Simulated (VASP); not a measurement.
**TaVCN under changes of volume**

One of the cells (10.356 Å³/atom); the others are scaled copies at fixed shape and fractional positions:

```
CELL_PARAMETERS angstrom
1.54505 0.89204 5.00920
-1.54505 0.89204 5.00920
0.00000 -1.78407 5.00920
ATOMIC_POSITIONS crystal
Ta 0.25416 0.25416 0.25416
V 0.74094 0.74094 0.74094
N 0.49948 0.49948 0.49948
C 0.00543 0.00543 0.00543
```

The cell comes from a database or a generator and needn't be the stable form of this composition.

* Program: VASP 6.6.1
* Functional: PBE
* Potentials or basis: VASP PAW PBE potentials, release 64 (Ta_pv, V_sv, N, C)
* Cutoff: 520 eV
* k mesh: 10 × 10 × 10
* Occupations: fermi-dirac, width 0.05 eV
* Spin: collinear spin, ferromagnetic start
* Starting moments: [0.0, 2.0, 0.0, 0.0] μB

| volume (Å³/atom) | energy over the lowest point (meV/atom) | pressure (GPa) | largest force (eV/Å) |
| --- | --- | --- | --- |
| 9.544 | 32.89 | 20.8 | 0.460 |
| 9.747 | ? | ? | ? |
| 9.950 | 0.00 | 5.5 | 0.134 |
| 10.356 | 1.96 | -6.8 | 0.207 |
| 10.559 | 13.88 | -12.0 | 0.325 |
| 10.762 | 32.12 | -16.8 | 0.435 |

Task: What does the run at 9.747 Å³/atom give?

Result: Energy over the lowest point 11.61 meV/atom; pressure 12.8 GPa; largest force 0.291 eV/Å.

Worked out: A Birch-Murnaghan fit of order 3 (a polynomial in V^(-2/3)) to the other rows has its minimum at 10.12 Å³/atom with B0 = V·E''(V) = 312 GPa and B' = 4.3 at fixed shape and positions, which overstates the stiffness. It gives 11.61 meV/atom at 9.747 Å³/atom, against the run's 11.61, and -dE/dV = 12.8 GPa, against 12.8.

Energies are extrapolated to zero smearing.

Time and hardware: 6 timed runs behind this (PBE equation of state; inputs of 4 atoms) took 9.7 to 10 min of wall time each (median 10 min), on one MPI rank of Intel Xeon Platinum 8488C (Sapphire Rapids). Launch command: `mpirun -np 1 vasp_std > vasp.out`. The hosts were shared with other jobs, which can slow a run.
